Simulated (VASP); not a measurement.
Wanted: the native input for a VASP 6.6.1 run.

* Task: single point
* Functional: PBEsol
* Dispersion: D3(BJ)
* Potentials or basis: VASP PAW PBE potentials, release 64 (Fe, W_sv)
* Cutoff: 520 eV
* k mesh: 6 × 6 × 6
* Occupations: fermi-dirac, width 0.1 eV
* Spin: collinear spin, ferromagnetic start
* Starting moments: [3.5, 3.5, 3.5, 0.0] μB
* Dipole correction: no
* Further INCAR settings: ALGO = Normal; EDIFF = 1e-07; NBANDS = 31

The structure of Fe3W lies in POSCAR:

```
Fe3W
1.0
    3.5427395424      0.0000000000      0.0000000000
    0.0000000000      3.5427395424      0.0000000000
    0.0000000000      0.0000000000      3.5427395424
Fe W
3 1
Direct
    0.0000000000      0.5000000000      0.5000000000
    0.5000000000      0.0000000000      0.5000000000
    0.5000000000      0.5000000000      0.0000000000
    0.0000000000      0.0000000000      0.0000000000
```

The input as run:

INCAR

```
PREC     = Accurate       # precision mode
ENCUT    = 520            # plane-wave cutoff, eV
EDIFF    = 1E-7           # SCF threshold, eV
ISMEAR   = -1             # smearing method
SIGMA    = 0.1            # smearing width, eV
LREAL    = F              # projectors in reciprocal space
LASPH    = T              # aspherical terms in the spheres
NELM     = 150            # most SCF steps
ALGO     = Normal         # electronic algorithm
ISIF     = 2              # what is computed and relaxed
LWAVE    = F              # write WAVECAR
LCHARG   = F              # write CHGCAR
ISPIN    = 2              # spin polarisation
MAGMOM   = 3.5 3.5 3.5 0  # initial moments
LORBIT   = 11             # projections on sites
LMAXMIX  = 4              # l up to which the mixer works
GGA      = PS             # functional
IVDW     = 12             # dispersion correction
NBANDS   = 31             # bands
```

KPOINTS

```
Automatic mesh
0
Gamma
  6 6 6
```

Potentials or basis: VASP PAW PBE potentials, release 64 (Fe, W_sv).

Run with:

```sh
$ cat potpaw_PBE.64/Fe/POTCAR potpaw_PBE.64/W_sv/POTCAR > POTCAR
$ mpirun -np 1 vasp_std > vasp.out
```

Results of the run:

The pressure is 0.3 GPa. The net moment is 1.47 μB per cell, the site moments are Fe +0.54; W -0.17 μB and the valence electrons inside the program's atomic spheres are Fe 7.63; W 12.24. The dispersion energy per atom is -0.483 eV.

Caveat: the PAW data sets were made with another functional, which shifts forces and pressure a little.

Run time: 2.7 min on 1 thread of Oxide Virtual Turin-like Processor (shared host), peak memory 0.18 GiB.
